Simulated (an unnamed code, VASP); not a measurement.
## CsI in two plane-wave programs

One calculation is typed for both programs; each brings its own data sets. How far apart do they land? The cell is taken from a series of runs on this material, whose earlier steps may have relaxed, scaled, displaced or heated it; both programs get it as it stands.

Calculated with the unnamed code; plane waves, with VASP 6.6.1 beside it; BLYP with D3(BJ).

## (1) Starting point

Symmetry: Pm-3m, No. 221, cubic system. The conventional cell has a = 4.567 Å, b = 4.567 Å, c = 4.567 Å, α = 90.00°, β = 90.00°, γ = 90.00°. Nearest to Cs lie 8 I at 3.95 Å. Nearest to I lie 8 Cs at 3.95 Å. Farther neighbours and most contacts between anions are not listed.

Coordinates:

```xyz
2
Lattice="4.5667 0.0000 0.0000 0.0000 4.5667 0.0000 0.0000 0.0000 4.5667" Properties=species:S:1:pos:R:3 pbc="T T T"
Cs    0.0000    0.0000    0.0000
I     2.2833    2.2833    2.2833
```

## (2) VASP: relaxation of cell and atoms, BLYP with D3(BJ)

The relaxed volume is the usual yardstick between codes: in a stiff, nearly cubic crystal its relative difference is about their pressure difference at one cell divided by the bulk modulus.

Lines of VASP's logs that name or quote its potential files are left out.

File INCAR:

```
SYSTEM = CsI
PREC = Accurate
ENCUT = 500
EDIFF = 1E-07
NELM = 120
ISMEAR = 0
SIGMA = 0.02
LREAL = .FALSE.
ALGO = Normal
GGA = B5
ALDAX = 1
AGGAX = 1
AGGAC = 1
ALDAC = 0
IVDW = 12
VDW_S6 = 1
VDW_S8 = 2.6996
VDW_A1 = 0.4298
VDW_A2 = 4.2359
NBANDS = 14
LORBIT = 11
LWAVE = .FALSE.
LCHARG = .FALSE.
ISIF = 3
IBRION = 2
NSW = 80
EDIFFG = -0.005
LASPH = .TRUE.
GGA_COMPAT = .FALSE.
NELMIN = 4
EFERMI = MIDGAP
```

File POSCAR:

```
CsI
1.0
    4.5667000000      0.0000000000      0.0000000000
    0.0000000000      4.5667000000      0.0000000000
    0.0000000000      0.0000000000      4.5667000000
Cs I
1 1
Direct
    0.0000000000      0.0000000000      0.0000000000
    0.5000000000      0.5000000000      0.5000000000
```

File KPOINTS:

```
Automatic mesh
0
Gamma
4 4 4
0 0 0
```

The projector-augmented-wave data sets are Cs_sv and I (PBE family, release 64).

Run with:

```
$ mpirun -np 1 vasp_std
```

Numbers of over 12 decimals in the logs are rounded to 6 here.

The program printed:

```text
[banner, memory and clock lines left out]
running    1 mpi-ranks, on    1 nodes
 distrk:  each k-point on    1 cores,    1 groups
 distr:  one band on    1 cores,    1 groups

 POSCAR found type information on POSCAR CsI
 POSCAR found :  2 types and       2 ions
|                                                                             |
|               ----> ADVICE to this user running VASP <----                  |
|                                                                             |
|     You enforced a specific xc type in the INCAR file but a different       |
|     [... a line on the potential file left out ...]
|     I HOPE YOU KNOW WHAT YOU ARE DOING!                                     |
|                                                                             |

 LDA part: xc-table for (Slater(with rela. corr.)+VWN5), standard interpolation
 POSCAR, INCAR and KPOINTS ok, starting setup
 FFT: planning ... GRIDC
 FFT: planning ... GRID_SOFT
 FFT: planning ... GRID
 WAVECAR not read
 entering main loop
       N       E                     dE             d eps       ncg     rms          rms(c)
DAV:   1     0.909287610559E+02    0.90929E+02   -0.60959E+03   280   0.913E+02
DAV:   2     0.263442663514E+01   -0.88294E+02   -0.80430E+02   384   0.149E+02
DAV:   3    -0.488920392044E+01   -0.75236E+01   -0.74866E+01   382   0.478E+01
DAV:   4    -0.499333686018E+01   -0.10413E+00   -0.10412E+00   332   0.710E+00
DAV:   5    -0.499442858881E+01   -0.10917E-02   -0.10917E-02   376   0.713E-01    0.174E+00
DAV:   6    -0.484075987136E+01    0.15367E+00   -0.13246E-01   328   0.183E+00    0.119E+00
DAV:   7    -0.480584684294E+01    0.34913E-01   -0.11263E-01   352   0.171E+00    0.595E-01
DAV:   8    -0.480754453707E+01   -0.16977E-02   -0.11479E-02   292   0.656E-01    0.101E-01
DAV:   9    -0.480740809984E+01    0.13644E-03   -0.62456E-04   364   0.152E-01    0.714E-02
DAV:  10    -0.480749637961E+01   -0.88280E-04   -0.21945E-04   316   0.826E-02    0.436E-02
DAV:  11    -0.480748178005E+01    0.14600E-04   -0.70888E-05   346   0.392E-02    0.768E-03
DAV:  12    -0.480748168690E+01    0.93151E-07   -0.49754E-06   328   0.151E-02    0.226E-03
DAV:  13    -0.480748173858E+01   -0.51682E-07   -0.32619E-07   368   0.325E-03
   1 F= -.59936924E+01 E0= -.59936924E+01  d E =-.599369E+01
 curvature:   0.00 expect dE= 0.000E+00 dE for cont linesearch  0.000E+00
 trial: gam= 0.00000 g(F)=  0.000E+00 g(S)=  0.364E-03 ort = 0.000E+00 (trialstep = 0.100E+01)
 search vector abs. value=  0.364E-03
 bond charge predicted
       N       E                     dE             d eps       ncg     rms          rms(c)
DAV:   1    -0.481592567222E+01   -0.84440E-02   -0.39624E-02   304   0.102E+00    0.212E-01
DAV:   2    -0.481410253809E+01    0.18231E-02   -0.23508E-03   298   0.253E-01    0.949E-02
DAV:   3    -0.481360943412E+01    0.49310E-03   -0.15035E-03   304   0.193E-01    0.500E-02
DAV:   4    -0.481360617988E+01    0.32542E-05   -0.19446E-05   304   0.267E-02    0.491E-02
DAV:   5    -0.481359952240E+01    0.66575E-05   -0.12247E-05   322   0.195E-02    0.182E-02
DAV:   6    -0.481359743472E+01    0.20877E-05   -0.18629E-06   304   0.714E-03    0.140E-02
DAV:   7    -0.481359488320E+01    0.25515E-05   -0.50382E-07   310   0.446E-03    0.311E-02
DAV:   8    -0.481359562601E+01   -0.74281E-06   -0.72347E-08   170   0.211E-03    0.106E-02
DAV:   9    -0.481359600339E+01   -0.37738E-06   -0.26905E-08   158   0.106E-03    0.290E-03
DAV:  10    -0.481359607768E+01   -0.74289E-07   -0.17414E-09   158   0.335E-04
   2 F= -.59939601E+01 E0= -.59939601E+01  d E =-.267643E-03
 trial-energy change:   -0.000268  1 .order   -0.000259   -0.000364   -0.000154
 step:   1.5332(harm=  1.7361)  dis= 0.00000  next Energy=    -5.994002 (dE=-0.310E-03)
 bond charge predicted
       N       E                     dE             d eps       ncg     rms          rms(c)
DAV:   1    -0.481741587133E+01   -0.38199E-02   -0.11260E-02   292   0.544E-01    0.113E-01
DAV:   2    -0.481690030992E+01    0.51556E-03   -0.66816E-04   286   0.135E-01    0.506E-02
DAV:   3    -0.481676076552E+01    0.13954E-03   -0.42675E-04   292   0.103E-01    0.267E-02
DAV:   4    -0.481675950396E+01    0.12616E-05   -0.55079E-06   304   0.142E-02    0.263E-02
DAV:   5    -0.481675708857E+01    0.24154E-05   -0.35008E-06   316   0.104E-02    0.975E-03
DAV:   6    -0.481675618975E+01    0.89882E-06   -0.53464E-07   286   0.382E-03    0.750E-03
DAV:   7    -0.481675481958E+01    0.13702E-05   -0.13109E-07   146   0.238E-03    0.165E-02
DAV:   8    -0.481675524665E+01   -0.42707E-06   -0.25208E-08   140   0.128E-03    0.560E-03
DAV:   9    -0.481675545979E+01   -0.21314E-06   -0.84634E-09   140   0.655E-04    0.131E-03
DAV:  10    -0.481675546751E+01   -0.77201E-08   -0.48282E-10   140   0.184E-04
   3 F= -.59940188E+01 E0= -.59940188E+01  d E =-.326412E-03
 curvature:  -0.80 expect dE=-0.448E-05 dE for cont linesearch -0.448E-05
 trial: gam=-0.10853 g(F)=  0.278E-69 g(S)=  0.558E-05 ort = 0.451E-04 (trialstep = 0.111E+01)
 search vector abs. value=  0.857E-07
 reached required accuracy - stopping structural energy minimisation
```

From OUTCAR (step 2):

```text
ion  position               nearest neighbor table
   1  0.000  0.000  0.000-
   2  0.500  0.500  0.500-

  LATTYP: Found a simple cubic cell.
 ALAT       =     4.5667000000

 Subroutine GETGRP returns: Found 48 space group operations
 (whereof 48 operations were pure point group operations)

The static configuration has the point symmetry O_h .

 Found     10 irreducible k-points:

   k-points           NKPTS =     10   k-points in BZ     NKDIM =     10   number of bands    NBANDS=     14

   dimension x,y,z NGX =    36 NGY =   36 NGZ =   36
   dimension x,y,z NGXF=    72 NGYF=   72 NGZF=   72

   ENCUT  =  500.0 eV  36.75 Ry    6.06 a.u.   8.33  8.33  8.33*2*pi/ulx,y,z

   NELECT =      16.0000    total number of electrons

 k-points in reciprocal lattice and weights: Automatic mesh
   0.00000000  0.00000000  0.00000000       0.016
   0.25000000  0.00000000  0.00000000       0.094
   0.50000000  0.00000000  0.00000000       0.047
   0.25000000  0.25000000  0.00000000       0.188
   0.50000000  0.25000000  0.00000000       0.188
   0.50000000  0.50000000  0.00000000       0.047
   0.25000000  0.25000000  0.25000000       0.125
   0.50000000  0.25000000  0.25000000       0.188
   0.50000000  0.50000000  0.25000000       0.094
   0.50000000  0.50000000  0.50000000       0.016

 Edisp (eV)   -1.18036

 average (electrostatic) potential at core
       1 -49.3235       2 -92.9279

 E-fermi :   3.1141

 k-point     1 :       0.0000    0.0000    0.0000
  band No.  band energies     occupation
    ...
      4      -6.0159      2.00000
      5      -6.0159      2.00000
      6       1.0592      2.00000
      7       1.0592      2.00000
      8       1.0592      2.00000
      9       5.0842      0.00000
     10       5.3840      0.00000
     11       5.3840      0.00000
     12       8.8157      0.00000
     13       8.8157      0.00000
    ...

 k-point     2 :       0.2500    0.0000    0.0000
  band No.  band energies     occupation
    ...
      4      -5.9858      2.00000
      5      -5.9858      2.00000
      6       0.2359      2.00000
      7       0.9839      2.00000
      8       0.9839      2.00000
      9       5.7398      0.00000
     10       6.1990      0.00000
     11       6.6074      0.00000
     12       8.7466      0.00000
     13       8.7466      0.00000
    ...

 k-point     3 :       0.5000    0.0000    0.0000
  band No.  band energies     occupation
    ...
      4      -5.9551      2.00000
      5      -5.9551      2.00000
      6      -0.3693      2.00000
      7       0.9056      2.00000
      8       0.9056      2.00000
      9       6.3557      0.00000
     10       7.7303      0.00000
     11       7.8595      0.00000
     12       8.0704      0.00000
     13       8.9803      0.00000
    ...

 Edisp (eV)   -1.17726

  Total       0.00878     0.00878     0.00878    -0.00000    -0.00000     0.00000
  in kB       0.14659     0.14659     0.14659    -0.00000    -0.00000     0.00000
  external pressure =        0.15 kB  Pullay stress =        0.00 kB

  energy-cutoff  :      500.00
  volume of cell :       95.99
      direct lattice vectors                 reciprocal lattice vectors
     4.578674096 -0.000000000 -0.000000000     0.218403839  0.000000000 -0.000000000
     0.000000000  4.578674096  0.000000000     0.000000000  0.218403839 -0.000000000
     0.000000000  0.000000000  4.578674096     0.000000000 -0.000000000  0.218403839

 POSITION                                       TOTAL-FORCE (eV/Angst)
 -----------------------------------------------------------------------------------
      0.00000      0.00000      0.00000         0.000000      0.000000      0.000000
      2.28934      2.28934      2.28934        -0.000000      0.000000      0.000000
 -----------------------------------------------------------------------------------
    total drift:                               -0.000000      0.000000      0.000000

  FREE ENERGIE OF THE ION-ELECTRON SYSTEM (eV)
  ---------------------------------------------------
  free  energy   TOTEN  =        -5.9940188224 eV

  energy  without entropy=       -5.9940188224  energy(sigma->0) =       -5.99401882

 reached required accuracy - stopping structural energy minimisation

 total charge
# of ion       s       p       d       tot
------------------------------------------
    1        1.889   4.681   0.029   6.599
    2        1.511   2.851   0.002   4.364
--------------------------------------------------
tot          3.400   7.532   0.031  10.963

[... 3 further parts left out ...]
```

CONTCAR:

```
CsI
   1.00000000000000
     4.5786740962213850   -0.0000000000000000   -0.0000000000000000
     0.0000000000000000    4.5786740962213850    0.0000000000000000
     0.0000000000000000    0.0000000000000000    4.5786740962213850
  Cs              I
     1     1
Direct
     0.0000000000000000    0.0000000000000000    0.0000000000000000
     0.5000000000000000    0.5000000000000000    0.5000000000000000
```

The PAW data sets were made with PBE, which is usual practice but a small mismatch for other functionals. The run keeps the 48 symmetry operations of its start, so it cannot find a distortion of lower symmetry.

## (3) the unnamed code: relaxation of cell and atoms, BLYP with D3(BJ)

The unnamed code runs on its default PAW (the set named soft_2) files.

The same cell, functional (in two slightly different forms), mesh and smearing now go to the unnamed code, which takes its cutoff from its data sets.

File input.yaml:

```yaml
crystal:
  lattice:
    - [4.5667, 0.0, 0.0]
    - [0.0, 4.5667, 0.0]
    - [0.0, 0.0, 4.5667]
  atoms:
    - { symbol: Cs, position: [0.0, 0.0, 0.0] }
    - { symbol: I, position: [0.5, 0.5, 0.5] }
kpoints:
  mp_grid: { grid: [4, 4, 4] }
hamiltonian:
  xc: blyp
  dispersion: d3bj
scf:
  occupations: { method: gaussian, width: 0.02 }
output:
  forces: true
  stress: true
  eigenvalues: true
relax:
  adjacent_minimum: "off"
  f_tol: 0.005
  max_steps: 60
  cell: { stress_tol: 0.03 }
```

Run with:

```
$ dft run input.yaml --threads 4 --pin off --max-ram 8192MiB --backend cpu --events-out ev --progress --plain --runs-dir out
```

The program printed:

```text
Engine: dft, aarch64-unknown-linux-gnu
Pseudopotentials: kind: paw
Pseudopotential: Cs, paw, valence charge 9, recommended cutoff 420 eV (normal), Cs.paw
Pseudopotential: I, paw, valence charge 17, recommended cutoff 420 eV (normal), I.paw
Functional definition: BLYP
  parameter beta = 0.0042
  parameter a = 0.04918
  parameter b = 0.132
  parameter c = 0.2533
  parameter d = 0.349
  exchange = b88_x(beta = beta)
  correlation = lyp_c(a = a, b = b, c = c, d = d)
Crystal: 2 atoms, lattice volume = 95.237 Å³
Basis set: ecut = 420 eV, 1863 PW (Γ), exchange–correlation on 64×64×64 points (8 copies of the dense FFT grid, shifted against one another)
Bands: 17, of which v1, the nominal top of the filled ones, is band 13 counted from 1 (12 counted from 0)
Symmetry: 48 space group operations
Space group: Pm-3m (ITA 221), of the structure as read, at distance tolerance 4.6e-5 Å
k-points: 10 of 64
Non-local potential: Cs, projectors of the file, l = 0: 3, l = 1: 2, l = 2: 2, l = 3: 2
Non-local potential: I, projectors of the file, l = 0: 2, l = 1: 2, l = 2: 2, l = 3: 2
PAW form: soft (Blöchl's): semilocal exchange-correlation on the pseudo side does not see the compensation charge
PAW frozen core: Cs, regenerated for the run's functional, and the local potential with it (the file was generated under x = pbe(κ = 0.804, μ = 0.219515), c = pbe(β = 0.066725))
PAW frozen core: I, regenerated for the run's functional, and the local potential with it (the file was generated under x = pbe(κ = 0.804, μ = 0.219515), c = pbe(β = 0.066725))
PAW one-centre angular grid: Cs, 194 points (default); XC on 64 Gauss nodes
PAW one-centre angular grid: I, 590 points (default); XC on 64 Gauss nodes
Initial density: superposition of atomic densities (neutral atoms: chi_scale 0, normalization atom), corrected by the library's trained network
Initial wavefunctions: pseudopotential atomic-orbital guess
Functional: x = b88, c = lyp
SCF iter   1: F=—  HF=-13224.404690 eV  |F-HF|=—  |Δ(HF+E_count)|=         —  Δρ=2.51e-3  dr2=6.84e-3  ethr=1.77e-3  ⟨swp⟩=8.8  Hψ=1025  notcnv=0
preconditioner: auto → Resta (q_TF=auto, 2.197 Å⁻¹)  ε∞=2.7  [insulator: Δε(μ)=4.015 eV  Ē_g=10.956 eV  σ=0.020 eV  W_gap=1.00  n_scr=18 (ndim 8)  ℏωp=14.2 eV  f_vac=0.025  D(μ)=0.00/eV (n_scr^D=0)  ε∞_Penn≈2.7]
SCF iter   2: F=—  HF=-13224.402841 eV  |F-HF|=—  |Δ(HF+E_count)|=   1.85e-3  Δρ=1.11e-3  dr2=9.72e-4  ethr=2.63e-5  ⟨swp⟩=3.1  Hψ=369  notcnv=0
SCF iter   3: F=—  HF=-13224.402535 eV  |F-HF|=—  |Δ(HF+E_count)|=   3.06e-4  Δρ=1.37e-4  dr2=1.56e-5  ethr=3.74e-6  ⟨swp⟩=2.5  Hψ=297  notcnv=0
SCF iter   4: F=—  HF=-13224.402618 eV  |F-HF|=—  |Δ(HF+E_count)|=   8.24e-5  Δρ=4.64e-5  dr2=1.24e-6  ethr=6.01e-8  ⟨swp⟩=2.0  Hψ=294  notcnv=0
iter 5 did not close the SCF: its close was put off for the readings that it lacked (scf_convergence_deferred on its scf_iter line)
SCF iter   5: F=-13224.402620 eV  HF=-13224.402620 eV  |F-HF|=3.96e-8  |Δ(HF+E_count)|=   1.82e-6  Δρ=7.12e-6  dr2=4.79e-8  ethr=4.79e-9  ⟨swp⟩=2.5  Hψ=275  notcnv=0
SCF iter   6: F=-13224.402620 eV  HF=-13224.402620 eV  |F-HF|=3.00e-9  |Δ(HF+E_count)|=   4.54e-8  Δρ=1.26e-6  dr2=1.97e-9  ethr=1.84e-10  ⟨swp⟩=3.8  Hψ=832  notcnv=0
SCF 1 converged in 6 iterations: F = -13224.402620 eV  dr2 = 1.97e-9
  greatest PAW one-centre occupation: 0.999 electrons in one spin orbital (limit 2), on the I atom at site 1 (counted from 0), in its partial waves of l = 2
relax step   1: F+E_penalty+E_count = -13224.40261966 eV  Δ(F+E_penalty+E_count) = +0.000e0 eV  max|allowed force component| = 5.522e-29 eV/Å  Δτ_max = 0.0000 Å  P = +0.044 GPa  Ω = 95.237 Å³  (6 SCF iters, dr2 threshold 1.00e-7 eV, accepted)
[...]
relax step   2: F+E_penalty+E_count = -13224.40263832 eV  Δ(F+E_penalty+E_count) = -1.866e-5 eV  max|allowed force component| = 2.958e-30 eV/Å  Δτ_max = 0.0000 Å  P = +0.028 GPa  Ω = 95.356 Å³  energy of the carried Pulay correction = -7.683e-6 eV  (4 SCF iters, dr2 threshold 4.82e-9 eV, accepted)
[...]
relax step   3: F+E_penalty+E_count = -13224.40264510 eV  Δ(F+E_penalty+E_count) = -6.772e-6 eV  max|allowed force component| = 9.433e-30 eV/Å  Δτ_max = 0.0000 Å  P = +0.028 GPa  Ω = 95.356 Å³  stress off target by 2.76e-2 GPa  SCF on the basis re-selected at this cell (its energy is not comparable with the rows above)  (6 SCF iters)
basis re-selected at this cell: Δ(F+E_penalty+E_count) = -6.772e-6 eV, ΔP = -0.000 GPa vs the last step (what re-selecting the basis moved, of the pressure what is left beyond the Pulay correction that the steps carried, after the strain that the cell walked since its last selection, with what the two solves' SCF thresholds leave and, on support functions, any second-order correction that the steps lacked; it is no m [...]
SCF converged after 6 iterations
Free energy (F): -13224.402645 eV
Harris-Foulkes:  -13224.402645 eV  (|F-HF|=1.82e-12)
Internal energy: -13224.402645 eV  (E = F + TS)
E sigma→0 (E₀):  -13224.402645 eV
Fermi energy:    6.302859 eV
--- Per-component energies (eV) ---
  E_band       = -424.824340
  E_kinetic    = 332.838952
  E_local      = -2450.931989  (includes V_loc(G=0)·N_el)
  E_nonlocal   = -61.266040
  E_hartree    = 1220.987171
  E_xc         = -299.104618
  E_vxc        = -250.541643  (∫ρ·V_xc dr)
  E_paw        = -9924.684527  (= ΣΔE_a)
  E_vpaw       = -436.898102  (= ΣTr[D̂ρ^β])
  E_aug_tail   = 0.000058  (compensation charges beyond the density's cutoff)
  E_ewald      = -2041.146477
  E_disp       = -1.184993  (pairwise vdW)
  E_core_change = 0.089817  (= ΣΔE_core)
  E_smearing   = -0.000000  (= −TS)
  E_closure    = 0.000000  (closes the sum)
  Σ components = -13224.402645   (vs F -13224.402645, Δ=0.00e0)
--- Forces (eV/Å), atoms counted from 1 ---
  atom   1  Cs    -0.00000000    -0.00000000    -0.00000000
  atom   2  I     -0.00000000    -0.00000000    -0.00000000
  max |Σ_I F_I| component: 1.90e-29 eV/Å
--- Stress (GPa, compression-positive) ---
        0.027560      -0.000000      -0.000000
       -0.000000       0.027560      -0.000000
       -0.000000      -0.000000       0.027560
  P = ⅓ Tr σ = 0.0276 GPa (0.276 kbar)
--- Band table (eV; the first three rows and the last of 10) ---
  k-point 0: bands = [... 9 lower, -2.8190, 4.2443, 4.2443, 4.2443, 8.2802, 8.5886, 8.5886, 12.0551]
  k-point 1: bands = [... 9 lower, -2.7883, 3.4167, 4.1700, 4.1700, 8.9431, 9.4037, 9.8117, 11.9636]
  k-point 2: bands = [... 9 lower, -2.7570, 2.8084, 4.0926, 4.0926, 9.5669, 10.9461, 11.0798, 11.1811]
  k-point 9: bands = [... 9 lower, -3.0651, 3.0532, 3.0532, 3.0532, 11.6274, 11.6274, 11.6274, 12.1837]
--- Relaxed structure (2 steps of the walk, 2 accepted, 1 SCFs on fresh bases) ---
  F+E_penalty+E_count = -13224.40264510 eV   max|allowed force component| = 9.433e-30 eV/Å   (the final SCF, on the basis selected at the relaxed cell)
  cell:  # Å, volume = 95.3555 Å³
    - [4.568587, 0, 0]
    - [0, 4.568587, 0]
    - [0, 0.0, 4.568587]
  atoms:
    - { symbol: Cs, position: [0, 0, 0] }
    - { symbol: I, position: [0.5, 0.5, 0.5] }
```

Wall time 2.8 s (4 threads of Arm Neoverse N1, shared host); peak memory 0.37 GiB.

## (4) Side by side

Known differences besides the potentials themselves: the data sets hold 26 valence electrons in the unnamed code (on its default PAW (the set named soft_2) files) and 16 in VASP; the cutoff is 420 eV in the unnamed code and 500 eV in VASP; the unnamed code makes its cores anew for this functional, VASP keeps those of its PBE data sets; VASP's log shows a relativistic correction to its local exchange, the unnamed code's none; the unnamed code adds a Pulay correction to the stress that steers its cell, VASP none. Total energies have different zeros and are not compared.

Compared:

```tsv
quantity	unnamed code	VASP	difference
volume (Å³)	95.36	95.99	-0.66 %
edge a after relaxation, in the typed setting (Å)	4.569	4.579	-0.22 %
```

## (5) Results

| Property | Result |
| --- | --- |
| difference in volume (relaxation of cell and atoms, BLYP with D3(BJ)) | -0.66 % |

What this shows: The difference in volume is -0.66 % (relaxation of cell and atoms, BLYP with D3(BJ)), within the 1.2 % picked in this series as the mark of a large difference, as far as the stopping tolerances let one tell. The data sets hold unlike numbers of valence electrons (26 in the unnamed code and 16 in VASP), so part of the differences may come from the potentials. Such differences can come from data sets, numerical settings and the points named under the comparisons, not from the functional's error against experiment.

[Lines on the potential files, build, host, timing and source positions are cut from VASP's logs without a mark.]

[Logs are printed without paths, hosts, clocks, repeated set-up lines and the standing remarks that a program may print on its own settings, such as how far it seeks lower states.]

[Hosts, paths, dates, database ids (printed as entryN), source tags and the programs' standing remarks are cut or masked in the printed files.]

[VASP runs that did not converge can be left out without a line of their own.]
